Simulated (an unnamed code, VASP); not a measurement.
# AlP in two plane-wave programs, part 2 of 2

Wanted: the spread between two codes on one cell, functional and k mesh. The cell is taken from a series of runs on this material, whose earlier steps may have relaxed, scaled, displaced or heated it; both programs get it as it stands.

VASP 6.6.1 and the unnamed code.

So far: The structure; VASP: zone-centre phonons, PBE, pair 1.

### 3. The unnamed code: zone-centre phonons, PBE, pair 1

Level of this step: the unnamed code beside VASP: Kohn-Sham DFT, plane waves, PBE (unnamed code).

The unnamed code runs on its PAW soft_1 files.

The same cell, functional and mesh now go to the unnamed code, which takes its cutoff from its data sets.

The input, input.yaml:

```yaml
crystal:
  lattice:
    - [0.0, 2.6985069666, 2.8062342844]
    - [2.6985069666, 0.0, 2.8062342844]
    - [2.6985069666, 2.6985069666, 0.0]
  atoms:
    - { symbol: Al, position: [0.0, 0.0, 0.0] }
    - { symbol: P, position: [0.75, 0.75, 0.75] }
kpoints:
  mp_grid: { grid: [12, 12, 12] }
hamiltonian:
  xc: pbe
  pseudopotentials: { kind: paw, paw: { folder: soft_1 } }
scf:
  occupations: { method: fixed }
output:
  eigenvalues: true
phonons:
  method: dfpt
  dielectric: true
  rigid_motions: translations
```

Launch:

```bash
dft run input.yaml --threads 4 --pin off --max-ram 10240MiB --backend cpu --events-out ev --progress --plain --runs-dir out
```

Numbers of over 12 decimals in the logs are rounded to 6 here.

Log:

```text
Engine: dft, aarch64-unknown-linux-gnu
Pseudopotentials: kind: paw
Pseudopotential: Al, paw, valence charge 3, recommended cutoff 420 eV (normal), soft_1/Al.paw
Pseudopotential: P, paw, valence charge 5, recommended cutoff 420 eV (normal), soft_1/P.paw
Functional definition: PBE
  parameter kappa = 0.804
  parameter beta = 0.066725
  exchange = pbe_x(kappa = kappa, mu = beta*pi^2/3)
  correlation = pbe_c(beta = beta)
Crystal: 2 atoms, lattice volume = 40.870 Å³
Basis set: ecut = 420 eV, 805 PW (Γ), exchange–correlation on 54×54×54 points (8 copies of the dense FFT grid, shifted against one another)
Bands: 8, of which v1, the nominal top of the filled ones, is band 4 counted from 1 (3 counted from 0)
Symmetry: 8 space group operations
k-points: 868 of 1728 (irreducible under 1 space group operation, time reversal used)
Non-local potential: Al, projectors of the file, l = 0: 2, l = 1: 2, l = 2: 1
Non-local potential: P, projectors of the file, l = 0: 2, l = 1: 2, l = 2: 1
PAW form: soft (Blöchl's): semilocal exchange-correlation on the pseudo side does not see the compensation charge
PAW one-centre angular grid: Al, 110 points (default); XC on 64 Gauss nodes
PAW one-centre angular grid: P, 110 points (default); XC on 64 Gauss nodes
Initial density: superposition of atomic densities (chi_scale 0.1, normalization cell, long waves kept (reshape's long-wave potential 0.00 eV rms))
Initial wavefunctions: pseudopotential atomic-orbital guess
Functional: x = pbe(κ = 0.804, μ = 0.219515), c = pbe(β = 0.066725)
SCF iter   1: F=—  HF=-1294.707235 eV  |F-HF|=—  |Δ(HF+E_count)|=         —  Δρ=4.45e-2  dr2=1.06e0  ethr=3.10e-3  ⟨swp⟩=5.4  Hψ=51239  notcnv=0  defer=1706
preconditioner: auto → none  [insulator: Δε(μ)=2.033 eV  Ē_g=10.194 eV  n_scr=8 (ndim 8)  ℏωp=16.4 eV  f_vac=0.000  ε∞_Penn≈3.6]
SCF iter   2: F=—  HF=-1294.447770 eV  |F-HF|=—  |Δ(HF+E_count)|=   2.59e-1  Δρ=1.88e-2  dr2=1.02e-1  ethr=3.10e-3  ⟨swp⟩=3.3  Hψ=19707  notcnv=0  defer=1688
SCF iter   3: F=—  HF=-1294.433254 eV  |F-HF|=—  |Δ(HF+E_count)|=   1.45e-2  Δρ=6.35e-3  dr2=1.32e-2  ethr=1.27e-3  ⟨swp⟩=1.8  Hψ=7935  notcnv=0  defer=1697
SCF iter   4: F=—  HF=-1294.432010 eV  |F-HF|=—  |Δ(HF+E_count)|=   1.24e-3  Δρ=4.92e-4  dr2=8.47e-5  ethr=1.65e-4  ⟨swp⟩=3.0  Hψ=10831  notcnv=0  defer=1734
SCF iter   5: F=—  HF=-1294.432053 eV  |F-HF|=—  |Δ(HF+E_count)|=   4.34e-5  Δρ=6.46e-5  dr2=1.20e-6  ethr=1.06e-6  ⟨swp⟩=2.1  Hψ=11916  notcnv=0  defer=1702
SCF iter   6: F=—  HF=-1294.432055 eV  |F-HF|=—  |Δ(HF+E_count)|=   1.39e-6  Δρ=1.30e-5  dr2=4.83e-8  ethr=1.50e-8  ⟨swp⟩=2.3  Hψ=10298  notcnv=0  defer=1028
SCF iter   7: F=—  HF=-1294.432055 eV  |F-HF|=—  |Δ(HF+E_count)|=   1.71e-8  Δρ=8.86e-7  dr2=4.14e-10  ethr=6.03e-10  ⟨swp⟩=2.4  Hψ=10131  notcnv=0  defer=1029
SCF iter   8: F=-1294.432055 eV  HF=-1294.432055 eV  |F-HF|=4.55e-13  |Δ(HF+E_count)|=  7.71e-11  Δρ=1.49e-7  dr2=5.02e-12  ethr=1.25e-12  ⟨swp⟩=10.2  Hψ=58447  notcnv=0
SCF 1 converged in 8 iterations: F = -1294.432055 eV  dr2 = 5.02e-12
  greatest PAW one-centre occupation: 0.773 electrons in one spin orbital (limit 2), on the P atom at site 1 (counted from 0), in its partial waves of l = 0
NSCF: frozen V_eff on 3 k-points
DFPT response loops at Γ: preconditioner auto → none (the input reference at scf.mixing.eps_inf says where Resta's filter doesn't serve); β = 0.50; Broyden in place of MSR1
── the response to a field inside a basis, on 12×12×12 k-points: an SCF that follows is theirs, and a resumed run solves both again ──
Bands: 5, of which v1, the nominal top of the filled ones, is band 4 counted from 1 (3 counted from 0)
k-points: 468 of 1728 (irreducible under 2 space group operations, time reversal used)
Initial density: handed on by an earlier stage of this run
Initial wavefunctions: pseudopotential atomic-orbital guess (no wavefunctions were taken with the density)
Eigensolver: Dense (468 Hₖ)
SCF iter   1: F=—  HF=-1294.431597 eV  |F-HF|=—  |Δ(HF+E_count)|=         —  Δρ=2.20e-5  dr2=3.65e-8  ethr=1.00e-1
preconditioner: auto → none  [insulator: Δε(μ)=1.548 eV  Ē_g=7.797 eV  n_scr=8 (ndim 8)  ℏωp=16.4 eV  f_vac=0.000  ε∞_Penn≈5.4]
SCF iter   2: F=-1294.431598 eV  HF=-1294.431597 eV  |F-HF|=9.81e-8  |Δ(HF+E_count)|=   2.85e-7  Δρ=1.12e-5  dr2=9.55e-9  ethr=4.56e-10
SCF 1 converged in 2 iterations: F = -1294.431598 eV  dr2 = 9.55e-9
DFPT response loops at Γ: mixed as the last ones told, above
SCF converged after 8 iterations
Free energy (F): -1294.432055 eV
Harris-Foulkes:  -1294.432055 eV  (|F-HF|=4.55e-13)
Internal energy: -1294.432055 eV  (E = F + TS)
E sigma→0 (E₀):  -1294.432055 eV
Fermi energy:    5.060040 eV
--- Per-component energies (eV) ---
  E_band       = 4.522408
  E_kinetic    = 92.065426
  E_local      = -78.594931  (includes V_loc(G=0)·N_el)
  E_nonlocal   = 42.591387
  E_hartree    = 25.126638
  E_xc         = -110.895905
  E_vxc        = -90.523014  (∫ρ·V_xc dr)
  E_paw        = -1027.736189  (= ΣΔE_a)
  E_vpaw       = -11.269736  (= ΣTr[D̂ρ^β])
  E_aug_tail   = -0.000002  (compensation charges beyond the density's cutoff)
  E_ewald      = -236.988478
  E_smearing   = -0.000000  (= −TS)
  E_closure    = 0.000000  (closes the sum)
  Σ components = -1294.432055   (vs F -1294.432055, Δ=0.00e0)
--- Band table (eV; the first three rows and the last of 868) ---
  k-point 0: bands = ["-6.4800", "4.8614", "5.0600", "5.0600", "8.2499", "9.5420", "9.5420", "9.5882"]
  k-point 1: bands = ["-6.4032", "4.3511", "4.8618", "4.9990", "8.5995", "9.6373", "9.6810", "9.7670"]
  k-point 2: bands = ["-6.1785", "3.1266", "4.6589", "4.8493", "8.5893", "9.9615", "9.9980", "10.6386"]
  k-point 867: bands = ["-4.8121", "-0.5087", "4.0716", "4.3985", "7.7466", "9.6925", "9.9822", "13.2662"]
--- Phonons (Γ-DFPT): 4 representative perturbations + reference, on 868 of 1728 k-points (Σ response iterations 12) ---
  k mesh reduced under 1 symmetry operation, with k and −k counted as one. Each operation leaves every solved perturbation unchanged. A smaller set is not considered because the run solves the response to a homogeneous field
  ASR residual: 3.405e-5 → 0.000e0 eV/Å²; symmetrization residual: 1.344e-6 eV/Å²
  ASR residual per site (eV/Å²): 8.44e-6 3.40e-5
  Γ frequencies (cm⁻¹): 0.00 0.00 0.00 434.66 434.66 440.61
  ε∞ (high-frequency dielectric tensor):
        8.040853     0.000000     0.000000
        0.000000     8.040853     0.000000
        0.000000     0.000000     8.255440
  ε⁰ (static dielectric tensor: ions relaxed, cell fixed):
       10.156017    -0.000000     0.000000
       -0.000000    10.156017     0.000000
        0.000000     0.000000    10.601360
  ε⁰ − ε∞ (ionic part):
        2.115164    -0.000000    -0.000000
       -0.000000     2.115164     0.000000
       -0.000000     0.000000     2.345920
  softest optical mode at Γ: 434.66 cm⁻¹; the repairs (sum rule, projections) moved no ω² at Γ by more than (0.62 cm⁻¹)²
  Born effective charges Z* (e; rows j = field, columns β = displacement):
    site 0:
         2.18771    0.00000   -0.00000
         0.00000    2.18771    0.00000
         0.00000    0.00000    2.33554
    site 1:
        -2.18771    0.00000    0.00000
         0.00000   -2.18771   -0.00000
         0.00000   -0.00000   -2.33554
  Z* charge neutrality: 6.673e-4 e pre-enforcement
  solved inside a basis spanned on kpoints, on 12×12×12 k-points, its susceptibility summed on 16×16×16: ε∞ is read to err by 2.2e-2, Z* by 8.3e-3 e (field_mesh: kpoints solves on kpoints); Z* is corrected for what the basis lacks
  optical modes at Γ without the LO–TO term, one row a degenerate level:
      ω (cm⁻¹)  modes    IR ((D/Å)²/amu)
        434.66      2            15.3146
        440.61      1             8.7271
  optical modes at Γ + LO–TO along q̂ = [1.0000, 0.0000, 0.0000]:
      ω (cm⁻¹)  modes    IR ((D/Å)²/amu)
        434.66      1             7.6573
        440.61      1             8.7271
        488.49      1             7.6573
  optical modes at Γ + LO–TO along q̂ = [0.0000, 1.0000, 0.0000]:
      ω (cm⁻¹)  modes    IR ((D/Å)²/amu)
        434.66      1             7.6573
        440.61      1             8.7271
        488.49      1             7.6573
  optical modes at Γ + LO–TO along q̂ = [0.0000, 0.0000, 1.0000]:
      ω (cm⁻¹)  modes    IR ((D/Å)²/amu)
        434.66      2            15.3146
        499.31      1             8.7271
```

Elapsed: 58 s, on 4 threads of Arm Neoverse V1, shared host; peak memory 1.1 GiB.

In the SCF lines HF is the Harris–Foulkes energy and dr2 the Hartree energy of the density residual, in eV; the loop may stop once dr2 is under the threshold and the program's other checks hold. Hψ counts applications of the Hamiltonian.

### 4. Side by side

Known differences besides the potentials themselves: fixed occupations in the unnamed code, narrow Gaussian smearing in VASP; VASP's response is taken on the typed mesh, the unnamed code refines its own for the field response alone; the cutoff is 420 eV in the unnamed code and 500 eV in VASP. Total energies have different zeros and are not compared.

The two programs side by side:

```csv
quantity,unnamed code,VASP,difference
ε∞ xx,8.04,8.08,-0.44 %
ε∞ yy,8.04,8.08,-0.44 %
ε∞ zz,8.26,8.29,-0.41 %
Born charge of Al1 (mean of the diagonal) (e),2.24,2.24,0.00
Born charge of P2 (mean of the diagonal) (e),-2.24,-2.24,0.00
optical mode 1 to 2 (cm⁻¹),434.7,434.2,+0.11 %
optical mode 3 (cm⁻¹),440.6,440.0,+0.13 %
```

Modes are paired by rising frequency, not by their patterns, so a pair may set unlike modes beside each other; they are those without the splitting of longitudinal modes.

### 5. VASP: zone-centre phonons, PBE, pair 2

Second derivatives magnify differences that forces hide, and they need a tight electronic threshold. The cell compared in this pair holds 41.32 Å³, against 40.87 Å³ for the pair before.

The input, INCAR:

```
SYSTEM = AlP
PREC = Accurate
ENCUT = 500
EDIFF = 1E-08
NELM = 120
ISMEAR = 0
SIGMA = 0.01
LREAL = .FALSE.
ALGO = Normal
GGA = PE
NBANDS = 10
LORBIT = 11
LWAVE = .FALSE.
LCHARG = .FALSE.
ISIF = 2
IBRION = 8
LEPSILON = .TRUE.
LASPH = .TRUE.
GGA_COMPAT = .FALSE.
EFERMI = MIDGAP
KPAR = 2
```

The input, POSCAR:

```
AlP
1.0
    0.0000000000      2.7260427520      2.7801559459
    2.7260427520      0.0000000000      2.7801559459
    2.7260427520      2.7260427520      0.0000000000
Al P
1 1
Direct
    0.0000000000      0.0000000000      0.0000000000
    0.7500000000      0.7500000000      0.7500000000
```

The input, KPOINTS:

```
Automatic mesh
0
Gamma
12 12 12
0 0 0
```

The projector-augmented-wave data sets are Al and P (PBE family, release 64).

Launch:

```bash
mpirun -np 2 vasp_std
```

Log:

```text
[... set-up lines as in an earlier step ...]
 entering main loop
       N       E                     dE             d eps       ncg     rms          rms(c)
DAV:   1     0.118125278515E+02    0.11813E+02   -0.29604E+03  3268   0.582E+02
DAV:   2    -0.985423293916E+01   -0.21667E+02   -0.20712E+02  4278   0.914E+01
DAV:   3    -0.107124136023E+02   -0.85818E+00   -0.85695E+00  4198   0.183E+01
DAV:   4    -0.107192062895E+02   -0.67927E-02   -0.67917E-02  3986   0.193E+00
[...]
DAV:  14    -0.103744563706E+02    0.43485E-07   -0.23246E-08  3792   0.878E-04    0.131E-03
DAV:  15    -0.103744563489E+02    0.21740E-07   -0.41798E-09  1946   0.341E-04    0.389E-04
DAV:  16    -0.103744563427E+02    0.62048E-08   -0.90624E-10  1708   0.168E-04
   1 F= -.10374456E+02 E0= -.10374456E+02  d E =0.000000E+00
 Linear response reoptimize wavefunctions to high precision
DAV:   1    -0.103744563425E+02    0.12392E-09   -0.10991E-10  2124   0.673E-05
DAV:   2    -0.103744563425E+02    0.21600E-11   -0.14629E-11  1680   0.277E-05
 Linear response G [H, r] |phi>, progress :
  Direction:   1
[...]
RMM:  12    -0.495388841006E-01    0.35651E-09    0.43925E-09 15849   0.362E-06    0.123E-06
 first order change of Fermi-energy   0.53305E-04
 force on displaced ion       2 direction 1 :  -9.818   0.000  -0.000
 Born effective charge ion    2 direction 1 :  -2.216   0.000   0.000
 Linear response progress:
  Degree of freedom:   4/  4
       N       E                     dE             d eps       ncg     rms          rms(c)
RMM:   1    -0.498988648810E-01   -0.49899E-01    0.45410E-02 13048   0.147E+00
RMM:   2    -0.488605207582E-01    0.10383E-02   -0.10536E-03  8676   0.216E-01    0.114E-01
RMM:   3    -0.491854346521E-01   -0.32491E-03   -0.14056E-04  8947   0.595E-02    0.613E-02
RMM:   4    -0.497236332192E-01   -0.53820E-03   -0.98601E-05  8942   0.467E-02    0.148E-02
[...]
RMM:  10    -0.497420099197E-01   -0.13527E-06    0.68346E-10  9972   0.190E-05    0.940E-06
RMM:  11    -0.497420292729E-01   -0.19353E-07   -0.36645E-09  9616   0.900E-06    0.179E-06
RMM:  12    -0.497420284350E-01    0.83783E-09    0.22142E-09  9292   0.303E-06    0.181E-06
 first order change of Fermi-energy  -0.13608E+01
 force on displaced ion       2 direction 3 :  -0.000  -0.000  -9.937
 Born effective charge ion    2 direction 3 :   0.000   0.000  -2.291
 Born effective charges drift removed
 Linear response finished
```

OUTCAR, selected parts (step 5):

```text
  Total        0.3191505      0.3191505     -0.0193185      0.0000000      0.0000000      0.0000000
  in kB       12.3748995     12.3748995     -0.7490642      0.0000000      0.0000000      0.0000000
  external PRESSURE =       8.0002450 kB  Pullay stress =       0.0000000 kB

 POSITION                                       TOTAL-FORCE (eV/Angst)
 -----------------------------------------------------------------------------------
      0.00000      0.00000      0.00000        -0.000000     -0.000000      0.000000
      4.08906      4.08906      4.17023         0.000000      0.000000      0.000000
 -----------------------------------------------------------------------------------
    total drift:                                0.000000      0.000000      0.000000

 MACROSCOPIC STATIC DIELECTRIC TENSOR (including local field effects in DFT)
 ------------------------------------------------------
           8.108230     0.000000     0.000000
           0.000000     8.108230    -0.000000
           0.000000     0.000000     8.213744
 ------------------------------------------------------

 MACROSCOPIC STATIC DIELECTRIC TENSOR IONIC CONTRIBUTION
 ------------------------------------------------------
           2.190424     0.000000     0.000000
           0.000000     2.190424     0.000000
           0.000000     0.000000     2.310520
 ------------------------------------------------------

[... 1 part as in an earlier step ...]

[... 1 further part left out ...]
```

### 6. The unnamed code: zone-centre phonons, PBE, pair 2

The same cell, functional and mesh now go to the unnamed code, which takes its cutoff from its data sets.

The cell is taken from a series of runs on this material, whose earlier steps may have relaxed, scaled, displaced or heated it; both programs get it as it stands.

input.yaml, the sections that differ from step 3:

```yaml
crystal:
  lattice:
    - [0.0, 2.726042752, 2.7801559459]
    - [2.726042752, 0.0, 2.7801559459]
    - [2.726042752, 2.726042752, 0.0]
  atoms:
    - { symbol: Al, position: [0.0, 0.0, 0.0] }
    - { symbol: P, position: [0.75, 0.75, 0.75] }
# kpoints, hamiltonian, scf, output, phonons: as in step 3
```

Launch:

```bash
dft run input.yaml --threads 4 --pin off --max-ram 10240MiB --backend cpu --events-out ev --progress --plain --runs-dir out
```

Log:

```text
[...]
Crystal: 2 atoms, lattice volume = 41.320 Å³
Basis set: ecut = 420 eV, 837 PW (Γ), exchange–correlation on 54×54×54 points (8 copies of the dense FFT grid, shifted against one another)
Bands: 8, of which v1, the nominal top of the filled ones, is band 4 counted from 1 (3 counted from 0)
Symmetry: 8 space group operations
k-points: 868 of 1728 (irreducible under 1 space group operation, time reversal used)
[...]
optical modes at Γ + LO–TO along q̂ = [1.0000, 0.0000, 0.0000]:
      ω (cm⁻¹)  modes    IR ((D/Å)²/amu)
[...]
optical modes at Γ + LO–TO along q̂ = [0.0000, 1.0000, 0.0000]:
      ω (cm⁻¹)  modes    IR ((D/Å)²/amu)
[...]
433.47      1             8.3827
        485.50      1             7.8475
  optical modes at Γ + LO–TO along q̂ = [0.0000, 0.0000, 1.0000]:
      ω (cm⁻¹)  modes    IR ((D/Å)²/amu)
        430.73      2            15.6951
        490.72      1             8.3827
[key lines of the parts left out:]
SCF converged after 8 iterations
Free energy (F): -1294.442470 eV
Fermi energy:    4.918719 eV
```

The job ended after 58 s (4 threads of Arm Neoverse V1, shared host; peak memory 1.1 GiB).

### 7. Side by side

The two programs side by side:

```csv
quantity,unnamed code,VASP,difference
ε∞ xx,8.07,8.11,-0.44 %
ε∞ yy,8.07,8.11,-0.44 %
ε∞ zz,8.18,8.21,-0.42 %
Born charge of Al1 (mean of the diagonal) (e),2.24,2.24,0.00
Born charge of P2 (mean of the diagonal) (e),-2.24,-2.24,0.00
optical mode 1 to 2 (cm⁻¹),430.7,430.3,+0.11 %
optical mode 3 (cm⁻¹),433.5,432.9,+0.13 %
```

Modes are paired by rising frequency, not by their patterns, so a pair may set unlike modes beside each other; they are those without the splitting of longitudinal modes.

### 8. Results

| Item | Value |
| --- | --- |
| r.m.s. difference of the optical zone-centre modes, each program's sorted by frequency (zone-centre phonons, PBE, pair 1) | 0.53 cm⁻¹ |
| r.m.s. difference of the optical zone-centre modes, each program's sorted by frequency (zone-centre phonons, PBE, pair 2) | 0.51 cm⁻¹ |

The r.m.s. difference of the optical zone-centre modes, each program's sorted by frequency is 0.53 cm⁻¹ (zone-centre phonons, PBE, pair 1). How closely two codes agree says nothing of how well the functional describes the real material.

[Lines on the potential files, build, host, timing and source positions are cut from VASP's logs without a mark.]

[Logs are printed without paths, hosts, clocks, repeated set-up lines and the standing remarks that a program may print on its own settings, such as how far it seeks lower states.]

[Hosts, paths, dates, database ids (printed as entryN), source tags and the programs' standing remarks are cut or masked in the printed files.]

[VASP runs that did not converge can be left out without a line of their own.]
